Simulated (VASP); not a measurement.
# TaBe2 (Fd-3m) in VASP: single point with PBEsol

Aim: the single point of TaBe2 with PBEsol.

All numbers are computed with VASP 6.6.1; they aren't measurements. Logs are shortened: lines on timing, memory, paths and dates and some standing lists are left out, and cuts for length are marked.

### 1 The cell of the first run

Symmetry: Fd-3m, No. 227, cubic system. Conventional cell: a = 6.512 Å, b = 6.512 Å, c = 6.512 Å, α = 90.00°, β = 90.00°, γ = 90.00°. Ta (site symmetry -43m) has 12 Be at 2.70 Å and 4 Ta at 2.82 Å within 3.6 Å. Within 3.0 Å of Be (site symmetry -3m) lie 6 Be at 2.30 Å and 6 Ta at 2.70 Å.

### 2 Single point, PBEsol

File POSCAR:

```
TaBe2
1.0
    0.0000000000      3.2558657300      3.2558657300
    3.2558657300      0.0000000000      3.2558657300
    3.2558657300      3.2558657300      0.0000000000
Ta Be
2 4
Direct
    0.7500000008      0.7500000008      0.7500000008
    0.5000000000      0.5000000000      0.5000000000
    0.1249999996      0.6250000012      0.1249999996
    0.1249999996      0.1249999996      0.6250000012
    0.6250000012      0.1249999996      0.1249999996
    0.1249999996      0.1249999996      0.1249999996
```

File INCAR.step1:

```
  PREC = Accurate
  ENCUT = 520
  EDIFF = 1E-7
  ISMEAR = 1
  SIGMA = 0.15
  LREAL = False
  LASPH = True
  NELM = 100
  ALGO = Normal
  ISIF = 2
  LWAVE = False
  LCHARG = True
  LMAXMIX = 4
  GGA = PS
  NBANDS = 24
```

File KPOINTS.step1:

```
regular mesh
0
Gamma
  6 6 6
```

File INCAR.step2:

```
  PREC = Accurate
  ENCUT = 520
  EDIFF = 1E-7
  ISMEAR = -5
  SIGMA = 0.15
  LREAL = False
  LASPH = True
  NELM = 100
  ALGO = Normal
  ISIF = 2
  LWAVE = False
  LCHARG = False
  LMAXMIX = 4
  GGA = PS
  LORBIT = 11
  NEDOS = 2001
  ICHARG = 11
```

File KPOINTS.step2:

```
regular mesh
0
Gamma
  9 9 9
```

Potentials or basis: VASP PAW PBE potentials, release 64 (Ta_pv, Be).

Launch:

```bash
$ cat potpaw_PBE.64/Ta_pv/POTCAR potpaw_PBE.64/Be/POTCAR > POTCAR
$ cp INCAR.step1 INCAR
$ cp KPOINTS.step1 KPOINTS
$ mpirun -np 1 vasp_std > vasp.out
$ cp INCAR.step2 INCAR
$ cp KPOINTS.step2 KPOINTS
$ mpirun -np 1 vasp_std > vasp.out
```

OUTCAR:

```text
PREC = Accurate
   ENCUT = 520
   EDIFF = 1E-7
   ISMEAR = -5
   LREAL = False
   LASPH = True
   NELM = 100
   ISIF = 2
   GGA = PS
   LORBIT = 11
   ICHARG = 11

 ion  position               nearest neighbor table
   1  0.750  0.750  0.750-   3 2.70   4 2.70   5 2.70   6 2.70   6 2.70   6 2.70   4 2.70   5 2.70
                             5 2.70   3 2.70   4 2.70   3 2.70   2 2.82   2 2.82   2 2.82   2 2.82
   2  0.500  0.500  0.500-   3 2.70   5 2.70   6 2.70   4 2.70   4 2.70   6 2.70   3 2.70   5 2.70
                             6 2.70   3 2.70   4 2.70   5 2.70   1 2.82   1 2.82   1 2.82   1 2.82
   3  0.125  0.625  0.125-   4 2.30   5 2.30   6 2.30   5 2.30   4 2.30   6 2.30   1 2.70   2 2.70
                             2 2.70   2 2.70   1 2.70   1 2.70
   4  0.125  0.125  0.625-   3 2.30   5 2.30   6 2.30   3 2.30   5 2.30   6 2.30   1 2.70   2 2.70
                             2 2.70   2 2.70   1 2.70   1 2.70
   5  0.625  0.125  0.125-   3 2.30   4 2.30   6 2.30   3 2.30   4 2.30   6 2.30   1 2.70   2 2.70
                             2 2.70   2 2.70   1 2.70   1 2.70
   6  0.125  0.125  0.125-   3 2.30   4 2.30   5 2.30   5 2.30   3 2.30   4 2.30   1 2.70   1 2.70
                             1 2.70   2 2.70   2 2.70   2 2.70

  LATTYP: Found a face centered cubic cell.
 ALAT       =     6.5117314600

  Lattice vectors:

 A1 = (   0.0000000000,   3.2558657300,   3.2558657300)
 A2 = (   3.2558657300,   0.0000000000,   3.2558657300)
 A3 = (   3.2558657300,   3.2558657300,   0.0000000000)

Analysis of symmetry for initial positions (statically):
=====================================================================
 Subroutine PRICEL returns:
 Original cell was already a primitive cell.

 Routine SETGRP: Setting up the symmetry group for a
 face centered cubic supercell.

 Subroutine GETGRP returns: Found 48 space group operations
 (whereof 24 operations were pure point group operations)
 out of a pool of 48 trial point group operations.

The static configuration has the point symmetry T_d .
 The point group associated with its full space group is O_h .

Analysis of symmetry for dynamics (positions and initial velocities):
=====================================================================
 Subroutine PRICEL returns:
 Original cell was already a primitive cell.

 Routine SETGRP: Setting up the symmetry group for a
 face centered cubic supercell.

 Subroutine GETGRP returns: Found 48 space group operations
 (whereof 24 operations were pure point group operations)
 out of a pool of 48 trial point group operations.

The dynamic configuration has the point symmetry T_d .
 The point group associated with its full space group is O_h .

 Subroutine INISYM returns: Found 48 space group operations
 (whereof 24 operations are pure point group operations),
 and found     1 'primitive' translations

----------------------------------------------------------------------------------------

                                     Primitive cell

  volume of cell :      69.0287

  direct lattice vectors                    reciprocal lattice vectors
     0.000000000  3.255865730  3.255865730    -0.153568986  0.153568986  0.153568986
     3.255865730  0.000000000  3.255865730     0.153568986 -0.153568986  0.153568986
     3.255865730  3.255865730  0.000000000     0.153568986  0.153568986 -0.153568986

  length of vectors
     4.604489473  4.604489473  4.604489473     0.265989287  0.265989287  0.265989287

  position of ions in fractional coordinates (direct lattice)
     0.750000001  0.750000001  0.750000001
     0.500000000  0.500000000  0.500000000
     0.125000000  0.625000001  0.125000000
     0.125000000  0.125000000  0.625000001
     0.625000001  0.125000000  0.125000000
     0.125000000  0.125000000  0.125000000

  ion indices of the primitive-cell ions
   primitive index   ion index
                 1           1
                 2           2
                 3           3
                 4           4
                 5           5
                 6           6

----------------------------------------------------------------------------------------

 KPOINTS: regular mesh

Automatic generation of k-mesh.
 Grid dimensions read from file:
 generate k-points for:    9    9    9

 Generating k-lattice:

  Cartesian coordinates                     Fractional coordinates (reciprocal lattice)
    -0.017063221  0.017063221  0.017063221     0.111111111  0.000000000  0.000000000
     0.017063221 -0.017063221  0.017063221     0.000000000  0.111111111  0.000000000
     0.017063221  0.017063221 -0.017063221     0.000000000  0.000000000  0.111111111

  Length of vectors
     0.029554365  0.029554365  0.029554365

  Shift w.r.t. Gamma in fractional coordinates (k-lattice)
     0.000000000  0.000000000  0.000000000

 TETIRR: Found    115 inequivalent tetrahedra from     4374

 Subroutine IBZKPT returns following result:
 ===========================================

 Found     35 irreducible k-points:

 Following reciprocal coordinates:
            Coordinates               Weight
  0.000000  0.000000  0.000000      1.000000
  0.111111  0.000000  0.000000      8.000000
  0.222222  0.000000  0.000000      8.000000
  0.333333  0.000000  0.000000      8.000000
  0.444444  0.000000  0.000000      8.000000
  0.111111  0.111111  0.000000      6.000000
[... 16 lines left out ...]
 -0.333333  0.333333  0.000000     12.000000
  0.444444  0.444444  0.000000      6.000000
 [... further k-points ...]
   k-points           NKPTS =     35   k-points in BZ     NKDIM =     35   number of bands    NBANDS=     19
   number of dos      NEDOS =   2001   number of ions     NIONS =      6
   total plane-waves  NPLWV =  46656
   dimension x,y,z NGX =    36 NGY =   36 NGZ =   36
   dimension x,y,z NGXF=    72 NGYF=   72 NGZF=   72
   ions per type =               2   4
   NGX,Y,Z   is equivalent  to a cutoff of  13.00, 13.00, 13.00 a.u.
   NGXF,Y,Z  is equivalent  to a cutoff of  26.00, 26.00, 26.00 a.u.
 SYSTEM =  unknown system
   PREC   = accura    normal or accurate (medium, high low for compatibility)
   ISTART =      0    job   : 0-new  1-cont  2-samecut
   ICHARG =     11    charge: 1-file 2-atom 10-const
   ISPIN  =      1    spin polarized calculation?
   LNONCOLLINEAR =      F non collinear calculations
   LSORBIT =      F    spin-orbit coupling
   LASPH  =      T    aspherical Exc in radial PAW
   ENCUT  =  520.0 eV  38.22 Ry    6.18 a.u.   8.56  8.56  8.56*2*pi/ulx,y,z
   NELM   =    100;   NELMIN=  2; NELMDL=  0     # of ELM steps
   EDIFF  = 0.1E-06   stopping-criterion for ELM
   LREAL  =      F    real-space projection
   EDIFFG = 0.1E-05   stopping-criterion for IOM
   NSW    =      0    number of steps for IOM
   IBRION =     -1    ionic relax: 0-MD 1-quasi-New 2-CG
   NFREE  =      0    steps in history (QN), initial steepest desc. (CG)
   ISIF   =      2    stress and relaxation
   ISYM   =      2    0-nonsym 1-usesym 2-fastsym
   POTIM  = 0.5000    time-step for ionic-motion
   TEBEG  =    0.0;   TEEND  =   0.0 temperature during run
   PSTRESS=    0.0 pullay stress
   NELECT =      30.0000    total number of electrons
   NUPDOWN=      -1.0000    fix difference up-down
   EMIN   =  10.00;   EMAX   =-10.00  energy-range for DOS
   EFERMI =   0.00;   METHOD = LEGACY
   ISMEAR =    -5;   SIGMA  =   0.15  broadening in eV -4-tet -1-fermi 0-gaus
   EFERMI_NEDOS =   21; number of points for ismear=-14 and -15
   IALGO  =     38    algorithm
   IMIX   =      4    mixing-type and parameters
     AMIX     =   0.40;   BMIX     =  1.00
     AMIX_MAG =   1.60;   BMIX_MAG =  1.00
  volume/ion in A,a.u.               =      11.50        77.64
  Fermi-wavevector in a.u.,A,eV,Ry     =   1.240049  2.343352 20.921964  1.537721
  Thomas-Fermi vector in A             =   2.374506
   LORBIT       =     11    0 simple, 1 ext, 2 COOP (PROOUT), +10 PAW based schemes
   GGA     = PS    functional components
   LHFCALC =     F    Hartree Fock is set to
   AEXX    =    0.0000 exact exchange contribution
   IVDW    =     0    specifies the selected vdW correction
   LEPSILON=     F    determine dielectric tensor
   LRPA    =     F    only Hartree local field effects (RPA)
 non-spin polarized calculation
 Fermi weights with tetrahedron method with Bloechl corrections
  energy-cutoff  :      520.00
  volume of cell :       69.03
 maximum number of plane-waves:      1872
 NGX is ok and might be reduce to    36

 number of electron      30.0000000 magnetization

 Free energy of the ion-electron system (eV)
  ---------------------------------------------------
  ext. energy  EPLUGINS =         0.00000000
  ---------------------------------------------------
  free energy    TOTEN  =       -42.21189515 eV

  energy without entropy =      -42.21189515  energy(sigma->0) =      -42.21189515

 E-fermi :   5.2724     XC(G=0): -11.6502

 val. band max:        5.2597100570   @ k =   0.4444   0.4444   0.0000
 cond. band min:       5.2765052573   @ k =   0.2222   0.1111   0.0000
 fundamental gap:      0.0167952003
 Fermi energy:         5.2724498656

 k-point     1 :       0.0000    0.0000    0.0000
  band No.  band energies     occupation
      1     -28.3503      2.00000
      2     -28.3503      2.00000
      3     -28.3503      2.00000
      4     -27.8874      2.00000
      5     -27.8874      2.00000
      6     -27.8874      2.00000
[... 11 lines left out ...]
     18       9.9463      0.00000
     19       9.9463      0.00000

 k-point     2 :       0.1111    0.0000    0.0000
  band No.  band energies     occupation
      1     -28.3574      2.00000
      2     -28.3574      2.00000
      3     -28.3504      2.00000
      4     -27.8887      2.00000
      5     -27.8802      2.00000
      6     -27.8802      2.00000
[... 11 lines left out ...]
     18       9.8543      0.00000
     19       9.8544      0.00000

 k-point     3 :       0.2222    0.0000    0.0000
  band No.  band energies     occupation
      1     -28.3744      2.00000
      2     -28.3744      2.00000
      3     -28.3506      2.00000
      4     -27.8923      2.00000
      5     -27.8629      2.00000
      6     -27.8629      2.00000
[... 11 lines left out ...]
     18       9.5509      0.00000
     19       9.5512      0.00000

 k-point     4 :       0.3333    0.0000    0.0000
  band No.  band energies     occupation
      1     -28.3925      2.00000
      2     -28.3925      2.00000
      3     -28.3506      2.00000
      4     -27.8965      2.00000
      5     -27.8445      2.00000
      6     -27.8445      2.00000
[... 11 lines left out ...]
     18       8.9485      0.00000
     19       9.0804      0.00000

 k-point     5 :       0.4444    0.0000    0.0000
  band No.  band energies     occupation
      1     -28.4036      2.00000
      2     -28.4036      2.00000
      3     -28.3505      2.00000
      4     -27.8994      2.00000
      5     -27.8331      2.00000
      6     -27.8331      2.00000
[... 11 lines left out ...]
     18       8.3609      0.00000
     19       9.5544      0.00000
[... 334 lines left out ...]
      2     -28.4458      2.00000
      3     -28.2088      2.00000
      4     -28.0442      2.00000
      5     -27.7900      2.00000
      6     -27.7851      2.00000
[... 11 lines left out ...]
     18       8.0927      0.00000
     19       8.5001      0.00000

 k-point    22 :      -0.4444    0.3333    0.0000
  band No.  band energies     occupation
      1     -28.4655      2.00000
      2     -28.4445      2.00000
      3     -28.1905      2.00000
      4     -28.0615      2.00000
      5     -27.7913      2.00000
      6     -27.7732      2.00000
[... 11 lines left out ...]
     18       7.6118      0.00000
     19       8.1499      0.00000

 k-point    23 :      -0.3333    0.3333    0.0000
  band No.  band energies     occupation
      1     -28.4685      2.00000
      2     -28.4322      2.00000
      3     -28.2175      2.00000
      4     -28.0326      2.00000
      5     -27.8039      2.00000
      6     -27.7716      2.00000
[... 11 lines left out ...]
     18       7.3884      0.00000
     19       8.2107      0.00000

 k-point    24 :       0.4444    0.4444    0.0000
  band No.  band energies     occupation
      1     -28.4566      2.00000
      2     -28.4566      2.00000
      3     -28.1680      2.00000
      4     -28.0876      2.00000
      5     -27.7789      2.00000
      6     -27.7789      2.00000
[... 11 lines left out ...]
     18       7.9228      0.00000
     19       7.9240      0.00000

 [... further k-points ...]
[... 5 lines left out ...]
  --------------------------------------------------------------------------------------
  -------------------------------------------------------------------------------------
  Total       -1.1468887     -1.1468887     -1.1468887      0.0000000      0.0000000      0.0000000
  in kB      -26.6196532    -26.6196532    -26.6196532      0.0000000      0.0000000      0.0000000
  external PRESSURE =     -26.6196532 kB  Pullay stress =       0.0000000 kB

 VOLUME and BASIS-vectors are now :
 -----------------------------------------------------------------------------
  energy-cutoff  :      520.00
  volume of cell :       69.03
      direct lattice vectors                 reciprocal lattice vectors
     0.000000000  3.255865730  3.255865730    -0.153568986  0.153568986  0.153568986
     3.255865730  0.000000000  3.255865730     0.153568986 -0.153568986  0.153568986
     3.255865730  3.255865730  0.000000000     0.153568986  0.153568986 -0.153568986

 POSITION                                       TOTAL-FORCE (eV/Angst)
 -----------------------------------------------------------------------------------
      4.88380      4.88380      4.88380        -0.000000     -0.000000     -0.000000
      3.25587      3.25587      3.25587         0.000000      0.000000      0.000000
      2.44190      0.81397      2.44190        -0.000000     -0.000000      0.000000
      2.44190      2.44190      0.81397        -0.000000     -0.000000     -0.000000
      0.81397      2.44190      2.44190         0.000000      0.000000      0.000000
      0.81397      0.81397      0.81397        -0.000000      0.000000     -0.000000
 -----------------------------------------------------------------------------------
    total drift:                                0.000003      0.000003      0.000004

  FREE ENERGIE OF THE ION-ELECTRON SYSTEM (eV)
  ---------------------------------------------------
  free  energy   TOTEN  =       -42.2118951537 eV

  energy  without entropy=      -42.2118951537  energy(sigma->0) =      -42.21189515

 total charge

# of ion       s       p       d       tot
------------------------------------------
    1        0.340   6.211   2.385   8.935
    2        0.340   6.211   2.385   8.935
    3        0.420   0.694   0.000   1.113
    4        0.420   0.694   0.000   1.113
    5        0.420   0.694   0.000   1.113
    6        0.420   0.694   0.000   1.113
--------------------------------------------------
tot          2.358  15.197   4.769  22.324
```

It took 2.3 min on 1 thread of AMD EPYC 7R43 (Zen 3), shared host; peak memory 0.18 GiB.

Results:

* Valence electrons inside the program's atomic spheres: Ta 8.94; Be 1.11

Levels at points of the mesh, in eV from the Fermi level:
```tsv
k point	band 13	band 14	band 15	band 16	band 17	band 18
(0.00, 0.00, 0.00)	-2.08	-1.23	-1.23	-1.23	4.04	4.67
```

Caveat: the PAW data sets were made with another functional, which shifts forces and pressure a little; spin-orbit coupling is left out, which moves the levels of the heavy elements; tetrahedron occupations give inexact forces and stress in metals.
